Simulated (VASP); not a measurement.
# HfRu (P4mm) in VASP: notebook, part 2 of 2

VASP 6.6.1.

## 3. Single point, PBEsol

Contents of INCAR:

```
ALGO = Fast
EDIFF = 1E-7
ENCUT = 520
GGA = PS
ISIF = 2
ISMEAR = 0
LASPH = True
LCHARG = True
LELF = True
LREAL = False
LVHAR = True
LWAVE = False
NBANDS = 19
NELM = 100
PREC = Accurate
SIGMA = 0.15
```

Contents of KPOINTS:

```
k-points
0
Gamma
  14 14 14
```

Contents of POSCAR:

```
HfRu
1.0
    3.2250000000      0.0000000000      0.0000000000
    0.0000000000      3.2250000000      0.0000000000
    0.0000000000      0.0000000000      3.2250000000
Hf Ru
1 1
Direct
    0.0000000000      0.0000000000      0.0000000000
    0.4302325581      0.5000000000      0.5000000000
```

Potentials or basis: VASP PAW PBE potentials, release 64 (Hf_pv, Ru_pv).

Started as:

```bash
cat potpaw_PBE.64/Hf_pv/POTCAR potpaw_PBE.64/Ru_pv/POTCAR > POTCAR
mpirun -np 1 vasp_std > vasp.out
```

OUTCAR:

```text
EDIFF = 1E-7
   ENCUT = 520
   GGA = PS
   ISIF = 2
   ISMEAR = 0
   LASPH = True
   LREAL = False
   NELM = 100
   PREC = Accurate

 ion  position               nearest neighbor table
   1  0.000  0.000  0.000-   2 2.67   2 2.67   2 2.67   2 2.67   2 2.93   2 2.93   2 2.93   2 2.93

   2  0.430  0.500  0.500-   1 2.67   1 2.67   1 2.67   1 2.67   1 2.93   1 2.93   1 2.93   1 2.93

  LATTYP: Found a simple cubic cell.
 ALAT       =     3.2250000000

  Lattice vectors:

 A1 = (   3.2250000000,   0.0000000000,   0.0000000000)
 A2 = (   0.0000000000,   3.2250000000,   0.0000000000)
 A3 = (   0.0000000000,   0.0000000000,   3.2250000000)

Analysis of symmetry for initial positions (statically):
=====================================================================
 Subroutine PRICEL returns:
 Original cell was already a primitive cell.

 Routine SETGRP: Setting up the symmetry group for a
 simple cubic supercell.

 Subroutine GETGRP returns: Found  8 space group operations
 (whereof  8 operations were pure point group operations)
 out of a pool of 48 trial point group operations.

The static configuration has the point symmetry C_4v.

Analysis of symmetry for dynamics (positions and initial velocities):
=====================================================================
 Subroutine PRICEL returns:
 Original cell was already a primitive cell.

 Routine SETGRP: Setting up the symmetry group for a
 simple cubic supercell.

 Subroutine GETGRP returns: Found  8 space group operations
 (whereof  8 operations were pure point group operations)
 out of a pool of 48 trial point group operations.

The dynamic configuration has the point symmetry C_4v.

 Subroutine INISYM returns: Found  8 space group operations
 (whereof  8 operations are pure point group operations),
 and found     1 'primitive' translations

----------------------------------------------------------------------------------------

[... 105 lines left out ...]
   EMIN   =  10.00;   EMAX   =-10.00  energy-range for DOS
   EFERMI =   0.00;   METHOD = LEGACY
   ISMEAR =     0;   SIGMA  =   0.15  broadening in eV -4-tet -1-fermi 0-gaus
   EFERMI_NEDOS =   21; number of points for ismear=-14 and -15
   IALGO  =     68    algorithm
   IMIX   =      4    mixing-type and parameters
     AMIX     =   0.40;   BMIX     =  1.00
     AMIX_MAG =   1.60;   BMIX_MAG =  1.00
  volume/ion in A,a.u.               =      16.77       113.18
  Fermi-wavevector in a.u.,A,eV,Ry     =   1.464251  2.767033 29.171312  2.144031
  Thomas-Fermi vector in A             =   2.580249
   LORBIT       =      0    0 simple, 1 ext, 2 COOP (PROOUT), +10 PAW based schemes
   GGA     = PS    functional components
   LHFCALC =     F    Hartree Fock is set to
   AEXX    =    0.0000 exact exchange contribution
   IVDW    =     0    specifies the selected vdW correction
   LEPSILON=     F    determine dielectric tensor
   LRPA    =     F    only Hartree local field effects (RPA)
 non-spin polarized calculation
 RMM-DIIS sequential band-by-band and
 Gauss-broadening in eV      SIGMA  =   0.15
  energy-cutoff  :      520.00
  volume of cell :       33.54
 maximum number of plane-waves:       922
 NGX is ok and might be reduce to    24
   NGX = 11   NGY = 11   NGZ = 11

 number of electron      24.0000003 magnetization

 Free energy of the ion-electron system (eV)
  ---------------------------------------------------
  ext. energy  EPLUGINS =         0.00000000
  ---------------------------------------------------
  free energy    TOTEN  =       -22.08818208 eV

  energy without entropy =      -22.08229628  energy(sigma->0) =      -22.08523918

 E-fermi :   8.5645     XC(G=0): -12.8763

 val. band max:        8.5639840714   @ k =   0.0714   0.0000   0.4286
 cond. band min:       8.5822766640   @ k =   0.3571   0.0000   0.0000
 fundamental gap:      0.0182925926
 Fermi energy:         8.5645228342

 k-point     1 :       0.0000    0.0000    0.0000
  band No.  band energies     occupation
      1     -34.0932      2.00000
      2     -34.0932      2.00000
      3     -34.0787      2.00000
      4     -21.9392      2.00000
      5     -21.9128      2.00000
      6     -21.9128      2.00000
[... 505 lines left out ...]
      6     -21.9052      2.00000
[... 11 lines left out ...]
     18      15.0161      0.00000
     19      21.0745      0.00000

 [... further k-points ...]
[... 5 lines left out ...]
  --------------------------------------------------------------------------------------
  -------------------------------------------------------------------------------------
  Total       -0.4124710     -0.0767526     -0.0767526     -0.0000000      0.0000000     -0.0000000
  in kB      -19.7022053     -3.6661860     -3.6661860     -0.0000000      0.0000000     -0.0000000
  external PRESSURE =      -9.0115258 kB  Pullay stress =       0.0000000 kB

 VOLUME and BASIS-vectors are now :
 -----------------------------------------------------------------------------
  energy-cutoff  :      520.00
  volume of cell :       33.54
      direct lattice vectors                 reciprocal lattice vectors
     3.225000000  0.000000000  0.000000000     0.310077519  0.000000000  0.000000000
     0.000000000  3.225000000  0.000000000     0.000000000  0.310077519  0.000000000
     0.000000000  0.000000000  3.225000000     0.000000000  0.000000000  0.310077519

 POSITION                                       TOTAL-FORCE (eV/Angst)
 -----------------------------------------------------------------------------------
      0.00000      0.00000      0.00000        -1.363459      0.000000      0.000000
      1.38750      1.61250      1.61250         1.363459      0.000000     -0.000000
 -----------------------------------------------------------------------------------
    total drift:                                0.000592      0.000000     -0.000000

  FREE ENERGIE OF THE ION-ELECTRON SYSTEM (eV)
  ---------------------------------------------------
  free  energy   TOTEN  =       -22.0881820802 eV

  energy  without entropy=      -22.0822962775  energy(sigma->0) =      -22.08523918
```

Wall time 2.9 min (1 thread of Intel Xeon 8259CL, shared host); peak memory 0.29 GiB.

What came out:

| Item | Value |
| --- | --- |
| Free energy | -22.0882 eV |
| Pressure | -0.9 GPa |
| Largest force | 1.363 eV/Å |
| Band gap on the k mesh | zero (bands 12 and 13 overlap by 1.09 eV) |

Forces on the atoms (eV/Å):
```
Hf  -1.363  0.000  0.000
Ru   1.363  0.000  0.000
```

Caveat: the cell differs from its parent crystal (all Ru atoms moved +0.225 Å, as atom 2 towards its neighbour atom 2 (Ru) at 3.225 Å); the PAW data sets were made with another functional, which shifts forces and pressure a little; spin-orbit coupling is left out, which moves the levels of the heavy elements.

The gap in the log of VASP goes by the Fermi energy; the results here count the filled bands.